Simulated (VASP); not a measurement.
# CdSi15C15 (a cell with a defect) in VASP: notebook

The runs below take CdSi15C15 (a cell with a defect) through single point, with PBE.

Program: VASP 6.6.1. These are calculated values, not measurements. Logs are shortened: lines on timing, memory, paths and dates and some standing lists are left out, and cuts for length are marked.

### Step 1. The cell of the first run

The cell holds a defect, 31 atoms: a = 7.586 Å, b = 7.586 Å, c = 7.586 Å, α = 109.47°, β = 109.47°, γ = 109.47°.

### Step 2. Single point, PBE

The input, INCAR:

```
SYSTEM = CdSi15C15
  PREC = Accurate
  ENCUT = 520
  EDIFF = 1E-6
  ISMEAR = 0
  SIGMA = 0.01
  LREAL = Auto
  LASPH = .True.
  NELM = 120
  ALGO = Normal
  ISIF = 2
  LWAVE = .False.
  LCHARG = .True.
  GGA = PE
  LELF = .True.
  LVHAR = .True.
  NBANDS = 87
  GGA_COMPAT = .False.
```

The input, KPOINTS:

```
Automatic mesh
0
Gamma
  1 1 1
  0.25 0.25 0.25
```

The input, POSCAR:

```
CdSi15C15
1.0
   -4.3797050000      4.3797050000     -4.3797050000
    4.3797050000      4.3797050000      4.3797050000
    4.3797050000     -4.3797050000     -4.3797050000
Si Cd C
15 1 15
Direct
    0.0035798300      0.0021482647      0.7391091651
    0.0032461738      0.2500852586      0.5023439850
    0.0032463628      0.5009864749      0.2514451131
    0.0035725973      0.7377427185      0.0034899791
    0.2515298502      0.0018025844      0.5023504870
    0.2515403496      0.5010018223      0.0031643157
    0.2514345621      0.7492841449      0.7506443581
    0.5024402152      0.0018125524      0.2514485026
    0.5024493971      0.2500998341      0.0031732317
    0.4978590644      0.4964127866      0.7491201201
    0.4978619573      0.7477738213      0.4977725955
    0.7392037238      0.0021241693      0.0034788860
    0.7507200631      0.2499887310      0.7506349216
    0.7492301789      0.4964304952      0.4977839398
    0.7507297238      0.7492876789      0.2513418375
    0.1902695820      0.1888257555      0.1901779556
   -0.0010676370      0.2514814634      0.7522731677
    0.0035925161      0.5009692473      0.5023276591
   -0.0010668115      0.7509155598      0.2528301850
    0.2529207967     -0.0025032608      0.7522906337
    0.2489561876      0.2475138755      0.5206277780
    0.2489602807      0.5192746606      0.2488759690
    0.2529183421      0.7509270213     -0.0011452678
    0.5024064304      0.0021418347      0.5023187766
    0.5207354251      0.2475287285      0.2488858704
    0.5024148770      0.5009692496      0.0034982038
    0.5039135791      0.7499826304      0.7513393712
    0.7523625901     -0.0025116162      0.2528182651
    0.7523640449      0.2514676029     -0.0011562294
    0.7514331385      0.5024737280      0.7513489247
    0.7514369549      0.7500011761      0.5038347568
```

Potentials or basis: VASP PAW PBE potentials, release 64 (Si, Cd, C).

Command:

```console
cat potpaw_PBE.64/Si/POTCAR potpaw_PBE.64/Cd/POTCAR potpaw_PBE.64/C/POTCAR > POTCAR
mpirun -np 1 vasp_std > vasp.out
```

OUTCAR:

```text
SYSTEM = CdSi15C15
   PREC = Accurate
   ENCUT = 520
   EDIFF = 1E-6
   ISMEAR = 0
   LREAL = Auto
   LASPH = .True.
   NELM = 120
   ISIF = 2
   GGA = PE

 ion  position               nearest neighbor table
   1  0.004  0.002  0.739-  17 1.87  20 1.87  31 1.87  16 2.81   2 3.00   5 3.00  15 3.02   6 3.09
                             9 3.09  13 3.10   7 3.10  14 3.13  11 3.13
   2  0.003  0.250  0.502-  21 1.83  18 1.90  17 1.90  28 1.90   1 3.00  10 3.06   5 3.08   7 3.09
                            12 3.09  14 3.10  15 3.10   8 3.10  13 3.10   6 3.10   3 3.11  16 3.13
   3  0.003  0.501  0.251-  22 1.83  18 1.90  19 1.90  29 1.90   4 3.00  11 3.06   6 3.08   7 3.09
                            12 3.09  14 3.10   9 3.10  13 3.10   5 3.10  15 3.10   2 3.11  16 3.13
   4  0.004  0.738  0.003-  19 1.87  23 1.87  30 1.87  16 2.81   6 3.00   3 3.00  13 3.02   5 3.09
                             8 3.09  15 3.10   7 3.10  14 3.13  10 3.13
   5  0.252  0.002  0.502-  21 1.83  24 1.90  20 1.90  19 1.90   1 3.00  10 3.06   2 3.08  13 3.09
                             4 3.09  11 3.10  15 3.10   7 3.10   3 3.10   9 3.10   8 3.11  16 3.13
   6  0.252  0.501  0.003-  22 1.83  26 1.90  23 1.90  17 1.90   4 3.00  11 3.06   3 3.08  15 3.09
                             1 3.09  10 3.10   7 3.10   8 3.10  13 3.10   2 3.10   9 3.11  16 3.13
   7  0.251  0.749  0.751-  23 1.88  20 1.88  18 1.88  27 1.91  12 3.02   2 3.09   3 3.09  10 3.09
                            11 3.09   8 3.10   6 3.10   5 3.10   9 3.10   4 3.10   1 3.10  14 3.11
   8  0.502  0.002  0.251-  25 1.83  24 1.90  28 1.90  23 1.90  12 3.00  14 3.06   9 3.08  13 3.09
                             4 3.09  11 3.10   7 3.10   2 3.10   6 3.10  15 3.10   5 3.11  16 3.13
   9  0.502  0.250  0.003-  25 1.83  26 1.90  29 1.90  20 1.90  12 3.00  14 3.06   8 3.08  15 3.09
                             1 3.09  10 3.10   3 3.10  13 3.10   7 3.10   5 3.10   6 3.11  16 3.13
  10  0.498  0.496  0.749-  21 1.84  30 1.90  27 1.90  26 1.91   5 3.06   2 3.06  13 3.09   7 3.09
                             6 3.10   9 3.10  15 3.11  14 3.11  11 3.11  12 3.13   4 3.13
  11  0.498  0.748  0.498-  22 1.84  31 1.90  27 1.90  24 1.91   6 3.06   3 3.06  15 3.09   7 3.09
                             5 3.10   8 3.10  13 3.11  10 3.11  14 3.11  12 3.13   1 3.13
  12  0.739  0.002  0.003-  28 1.87  29 1.87  27 1.87  16 2.81   9 3.00   8 3.00   7 3.02   3 3.09
                             2 3.09  15 3.10  13 3.10  11 3.13  10 3.13
  13  0.751  0.250  0.751-  29 1.88  17 1.88  24 1.88  30 1.91   4 3.02   8 3.09   5 3.09  10 3.09
                            14 3.09   3 3.10   9 3.10   2 3.10   6 3.10   1 3.10  12 3.10  11 3.11
  14  0.749  0.496  0.498-  25 1.84  30 1.90  31 1.90  18 1.91   9 3.06   8 3.06  13 3.09  15 3.09
                             3 3.10   2 3.10   7 3.11  10 3.11  11 3.11   4 3.13   1 3.13
  15  0.751  0.749  0.251-  28 1.87  19 1.87  26 1.88  31 1.91   1 3.02   9 3.09   6 3.09  11 3.09
                            14 3.09   2 3.10   5 3.10   8 3.10   3 3.10   4 3.10  12 3.10  10 3.11
  16  0.190  0.189  0.190-  22 2.25  21 2.25  25 2.25  12 2.81   1 2.81   4 2.81   3 3.13   8 3.13
                             9 3.13   2 3.13   6 3.13   5 3.13
  17  0.999  0.251  0.752-   1 1.87  13 1.88   2 1.90   6 1.90
  18  0.004  0.501  0.502-   7 1.88   3 1.90   2 1.90  14 1.91
  19  0.999  0.751  0.253-   4 1.87  15 1.87   3 1.90   5 1.90
  20  0.253  0.997  0.752-   1 1.87   7 1.88   5 1.90   9 1.90
  21  0.249  0.248  0.521-   2 1.83   5 1.83  10 1.84  16 2.25
  22  0.249  0.519  0.249-   3 1.83   6 1.83  11 1.84  16 2.25
  23  0.253  0.751  0.999-   4 1.87   7 1.88   6 1.90   8 1.90
  24  0.502  0.002  0.502-  13 1.88   8 1.90   5 1.90  11 1.91
  25  0.521  0.248  0.249-   8 1.83   9 1.83  14 1.84  16 2.25
  26  0.502  0.501  0.003-  15 1.88   9 1.90   6 1.90  10 1.91
  27  0.504  0.750  0.751-  12 1.87  10 1.90  11 1.90   7 1.91
  28  0.752  0.997  0.253-  12 1.87  15 1.87   8 1.90   2 1.90
  29  0.752  0.251  0.999-  12 1.87  13 1.88   9 1.90   3 1.90
  30  0.751  0.502  0.751-   4 1.87  10 1.90  14 1.90  13 1.91
  31  0.751  0.750  0.504-   1 1.87  11 1.90  14 1.90  15 1.91

  LATTYP: Found a body centered cubic cell.
 ALAT       =     8.7594100000

  Lattice vectors:

 A1 = (  -4.3797050000,   4.3797050000,  -4.3797050000)
 A2 = (   4.3797050000,   4.3797050000,   4.3797050000)
 A3 = (   4.3797050000,  -4.3797050000,  -4.3797050000)

Analysis of symmetry for initial positions (statically):
=====================================================================
 Subroutine PRICEL returns:
 Original cell was already a primitive cell.

 Routine SETGRP: Setting up the symmetry group for a
 body centered cubic supercell.

 Subroutine GETGRP returns: Found  1 space group operations
 (whereof  1 operations were pure point group operations)
 out of a pool of 48 trial point group operations.

The static configuration has the point symmetry C_1 .

Analysis of symmetry for dynamics (positions and initial velocities):
=====================================================================
 Subroutine PRICEL returns:
 Original cell was already a primitive cell.
[... 107 lines left out ...]
     0.114162940  0.114162940  0.000000000     0.000000000  1.000000000  0.000000000
     0.114162940  0.000000000 -0.114162940     0.000000000  0.000000000  1.000000000

  Length of vectors
     0.161450778  0.161450778  0.161450778

  Shift w.r.t. Gamma in fractional coordinates (k-lattice)
     0.250000000  0.250000000  0.250000000

 Subroutine IBZKPT returns following result:
 ===========================================

 Found      1 irreducible k-points:

 Following reciprocal coordinates:
            Coordinates               Weight
  0.250000  0.250000  0.250000      2.000000
   k-points           NKPTS =      1   k-points in BZ     NKDIM =      1   number of bands    NBANDS=     87
   number of dos      NEDOS =    301   number of ions     NIONS =     31
   total plane-waves  NPLWV = 175616
   dimension x,y,z NGX =    56 NGY =   56 NGZ =   56
   dimension x,y,z NGXF=   112 NGYF=  112 NGZF=  112
   ions per type =              15   1  15
   NGX,Y,Z   is equivalent  to a cutoff of  12.27, 12.27, 12.27 a.u.
   NGXF,Y,Z  is equivalent  to a cutoff of  24.55, 24.55, 24.55 a.u.
 SYSTEM =  CdSi15C15
   PREC   = accura    normal or accurate (medium, high low for compatibility)
   ISTART =      0    job   : 0-new  1-cont  2-samecut
   ICHARG =      2    charge: 1-file 2-atom 10-const
   ISPIN  =      1    spin polarized calculation?
   LNONCOLLINEAR =      F non collinear calculations
   LSORBIT =      F    spin-orbit coupling
   LASPH  =      T    aspherical Exc in radial PAW
   ENCUT  =  520.0 eV  38.22 Ry    6.18 a.u.  14.10 14.10 14.10*2*pi/ulx,y,z
   NELM   =    120;   NELMIN=  2; NELMDL= -5     # of ELM steps
   EDIFF  = 0.1E-05   stopping-criterion for ELM
   LREAL  =      T    real-space projection
   EDIFFG = 0.1E-04   stopping-criterion for IOM
   NSW    =      0    number of steps for IOM
   IBRION =     -1    ionic relax: 0-MD 1-quasi-New 2-CG
   NFREE  =      0    steps in history (QN), initial steepest desc. (CG)
   ISIF   =      2    stress and relaxation
   ISYM   =      2    0-nonsym 1-usesym 2-fastsym
   POTIM  = 0.5000    time-step for ionic-motion
   TEBEG  =    0.0;   TEEND  =   0.0 temperature during run
   PSTRESS=    0.0 pullay stress
   NELECT =     132.0000    total number of electrons
   NUPDOWN=      -1.0000    fix difference up-down
   EMIN   =  10.00;   EMAX   =-10.00  energy-range for DOS
   EFERMI =   0.00;   METHOD = LEGACY
   ISMEAR =     0;   SIGMA  =   0.01  broadening in eV -4-tet -1-fermi 0-gaus
   EFERMI_NEDOS =   21; number of points for ismear=-14 and -15
   IALGO  =     38    algorithm
   IMIX   =      4    mixing-type and parameters
     AMIX     =   0.40;   BMIX     =  1.00
     AMIX_MAG =   1.60;   BMIX_MAG =  1.00
  volume/ion in A,a.u.               =      10.84        73.15
  Fermi-wavevector in a.u.,A,eV,Ry     =   1.198951  2.265688 19.558137  1.437483
  Thomas-Fermi vector in A             =   2.334826
   LORBIT       =      0    0 simple, 1 ext, 2 COOP (PROOUT), +10 PAW based schemes
   GGA     = PE    functional components
   LHFCALC =     F    Hartree Fock is set to
   AEXX    =    0.0000 exact exchange contribution
   IVDW    =     0    specifies the selected vdW correction
   LEPSILON=     F    determine dielectric tensor
   LRPA    =     F    only Hartree local field effects (RPA)
 non-spin polarized calculation
 Gauss-broadening in eV      SIGMA  =   0.01
  energy-cutoff  :      520.00
  volume of cell :      336.04
 maximum number of plane-waves:      9024
 NGX is ok and might be reduce to    56
   NGX = 29   NGY = 29   NGZ = 29

 number of electron     132.0000003 magnetization

 Free energy of the ion-electron system (eV)
  ---------------------------------------------------
  ext. energy  EPLUGINS =         0.00000000
  ---------------------------------------------------
  free energy    TOTEN  =      -220.70685368 eV

  energy without entropy =     -220.70685368  energy(sigma->0) =     -220.70685368

 E-fermi :   7.9201     XC(G=0): -11.2849

 val. band max:        7.8342706278   @ k =   0.2500   0.2500   0.2500
 cond. band min:       9.8833943322   @ k =   0.2500   0.2500   0.2500
 fundamental gap:      2.0491237045
 Fermi energy:         7.9200913792

 k-point     1 :       0.2500    0.2500    0.2500
  band No.  band energies     occupation
      1      -6.6454      2.00000
      2      -6.6454      2.00000
      3      -6.5233      2.00000
      4      -5.9813      2.00000
      5      -4.0242      2.00000
      6      -4.0241      2.00000
[... 70 lines left out ...]
     77      11.8271      0.00000
     78      12.0460      0.00000
 [bands above 78 left out]

------------------------ aborting loop because EDIFF is reached ----------------------------------------

  FORCE on cell =-STRESS in cart. coord.  units (eV):
  Direction    XX          YY          ZZ          XY          YZ          ZX
  --------------------------------------------------------------------------------------
  -------------------------------------------------------------------------------------
  Total        7.0726076      7.0711398      7.0811500     -4.3805722      4.3747034      4.3725805
  in kB       33.7206222     33.7136240     33.7613504    -20.8855951     20.8576142     20.8474927
  external PRESSURE =      33.7318656 kB  Pullay stress =       0.0000000 kB

 VOLUME and BASIS-vectors are now :
 -----------------------------------------------------------------------------
  energy-cutoff  :      520.00
  volume of cell :      336.04
      direct lattice vectors                 reciprocal lattice vectors
    -4.379705000  4.379705000 -4.379705000     0.000000000  0.114162940 -0.114162940
     4.379705000  4.379705000  4.379705000     0.114162940  0.114162940  0.000000000
     4.379705000 -4.379705000 -4.379705000     0.114162940  0.000000000 -0.114162940

 POSITION                                       TOTAL-FORCE (eV/Angst)
 -----------------------------------------------------------------------------------
      3.23081     -3.21199     -3.24335        -0.009665      0.000429      0.008712
      3.28120     -1.09060     -1.11904         0.000224     -0.002392     -0.001621
      3.28121      1.10714      1.07870        -0.000580      0.001442      0.004039
      3.23073      3.23146      3.20016        -0.009969     -0.010501     -0.004695
      1.10642     -1.09063     -3.29388         0.002157     -0.001529     -0.001105
      1.10643      3.28205      1.07871         0.001056     -0.001274      0.004129
[... 23 lines left out ...]
      2.20032      2.20106     -4.38106         0.003979      0.005642      0.001646
      2.20036      4.36921     -2.21294        -0.003885     -0.002227      0.005899
 -----------------------------------------------------------------------------------
    total drift:                                0.014363      0.009788      0.100513

  FREE ENERGIE OF THE ION-ELECTRON SYSTEM (eV)
  ---------------------------------------------------
  free  energy   TOTEN  =      -220.7068536803 eV

  energy  without entropy=     -220.7068536803  energy(sigma->0) =     -220.70685368
```

It used 73 s of CPU time on 1 thread of Intel Xeon 8481C, with other jobs on the host.

Results:

```
Free energy            : -220.7069 eV
Pressure               : 3.4 GPa
Largest force          : 0.062 eV/Å
Band gap on the k mesh : 2.05 eV
```

Forces on the atoms (eV/Å):
```
Si  -0.010  0.000  0.009
Si   0.000 -0.002 -0.002
Si  -0.001  0.001  0.004
Si  -0.010 -0.011 -0.005
Si   0.002 -0.002 -0.001
Si   0.001 -0.001  0.004
Si   0.001  0.002 -0.002
Si  -0.002  0.002 -0.001
Si  -0.003 -0.001 -0.002
Si   0.007  0.004 -0.010
Si   0.009  0.008 -0.006
Si   0.001 -0.009  0.009
Si   0.000  0.002 -0.005
Si   0.005  0.006 -0.009
Si   0.001  0.000 -0.002
Cd  -0.038 -0.037  0.033
C   -0.004  0.005 -0.006
C   -0.001 -0.005  0.006
C   -0.003  0.009 -0.004
C    0.005  0.006  0.000
C    0.029 -0.031 -0.028
C    0.027  0.030  0.034
C    0.007 -0.002 -0.004
C   -0.001 -0.002  0.003
C   -0.031  0.030 -0.026
C   -0.003 -0.001  0.007
C   -0.002 -0.003  0.005
C    0.006  0.005 -0.001
C    0.005 -0.005 -0.006
C    0.004  0.006  0.002
C   -0.004 -0.002  0.006
```

Caveat: the k points lie up to 1.01 Å⁻¹ apart.

### Step 3. Single point, PBE

The input, INCAR:

```
  ALGO = Normal
  EDIFF = 1E-6
  ENCUT = 520
  GGA = PE
  GGA_COMPAT = False
  ISIF = 2
  ISMEAR = -1
  LASPH = True
  LCHARG = True
  LELF = True
  LREAL = Auto
  LVHAR = True
  LWAVE = False
  NBANDS = 87
  NELM = 120
  PREC = Accurate
  SIGMA = 0.01
```

The input, KPOINTS:

```
k-points
0
Gamma
  1 1 1
```

Edit POSCAR of step 2 so:

```diff
@@ -2,5 +2,5 @@
 1.0
-   -4.3797050000      4.3797050000     -4.3797050000
-    4.3797050000      4.3797050000      4.3797050000
-    4.3797050000     -4.3797050000     -4.3797050000
+   -4.3797049987      4.3797049987     -4.3797049987
+    4.3797049987      4.3797049987      4.3797049987
+    4.3797049987     -4.3797049987     -4.3797049987
 Si Cd C
```

Potentials or basis: VASP PAW PBE potentials, release 64 (Si, Cd, C).

Command:

```console
cat potpaw_PBE.64/Si/POTCAR potpaw_PBE.64/Cd/POTCAR potpaw_PBE.64/C/POTCAR > POTCAR
mpirun -np 1 vasp_gam > vasp.out
```

Wall time 71 s (1 thread of Intel Xeon 8481C, shared host); peak memory 0.4 GiB.

Results (log left out):

| Quantity | Value |
| --- | --- |
| Free energy | -219.7186 eV |
| Pressure | 3.9 GPa |
| Largest force | 0.408 eV/Å |
| Band gap on the k mesh | 1.40 eV |

Forces on the atoms (eV/Å):
```
Si  -0.014  0.105  0.013
Si  -0.120  0.220  0.066
Si  -0.121 -0.066 -0.218
Si  -0.015 -0.015 -0.109
Si  -0.065  0.221  0.119
Si  -0.067 -0.122 -0.218
Si  -0.189  0.031 -0.031
Si   0.221 -0.066  0.120
Si   0.220 -0.121  0.066
Si  -0.007 -0.014  0.004
Si  -0.005 -0.006  0.012
Si   0.106 -0.014  0.014
Si   0.029  0.031  0.185
Si  -0.013 -0.008  0.005
Si   0.031 -0.191 -0.032
Cd   0.113  0.113 -0.118
C   -0.120 -0.181 -0.343
C   -0.251 -0.041  0.042
C   -0.119  0.345  0.183
C    0.342 -0.181  0.116
C   -0.045 -0.122  0.046
C   -0.047 -0.044  0.125
C    0.343 -0.118  0.182
C   -0.037 -0.039  0.254
C   -0.122 -0.044  0.048
C   -0.040 -0.251  0.043
C    0.035  0.158 -0.156
C   -0.181  0.341  0.116
C   -0.182 -0.121 -0.342
C    0.165  0.167 -0.035
C    0.157  0.035 -0.155
```

Stress tensor (GPa, compression positive):
```
 3.91 -2.22  2.22
-2.22  3.91  2.22
 2.22  2.22  3.91
```

Levels at points of the mesh, in eV from the valence-band top:
```tsv
k point	band 63	band 64	band 65	band 66	band 67	band 68	band 69	band 70
(0.00, 0.00, 0.00)	-0.77	-0.52	0.00	0.00	1.39	1.39	1.63	2.34
```

Caveat: the k points lie up to 1.01 Å⁻¹ apart, too coarse for converged energies, forces and pressures.
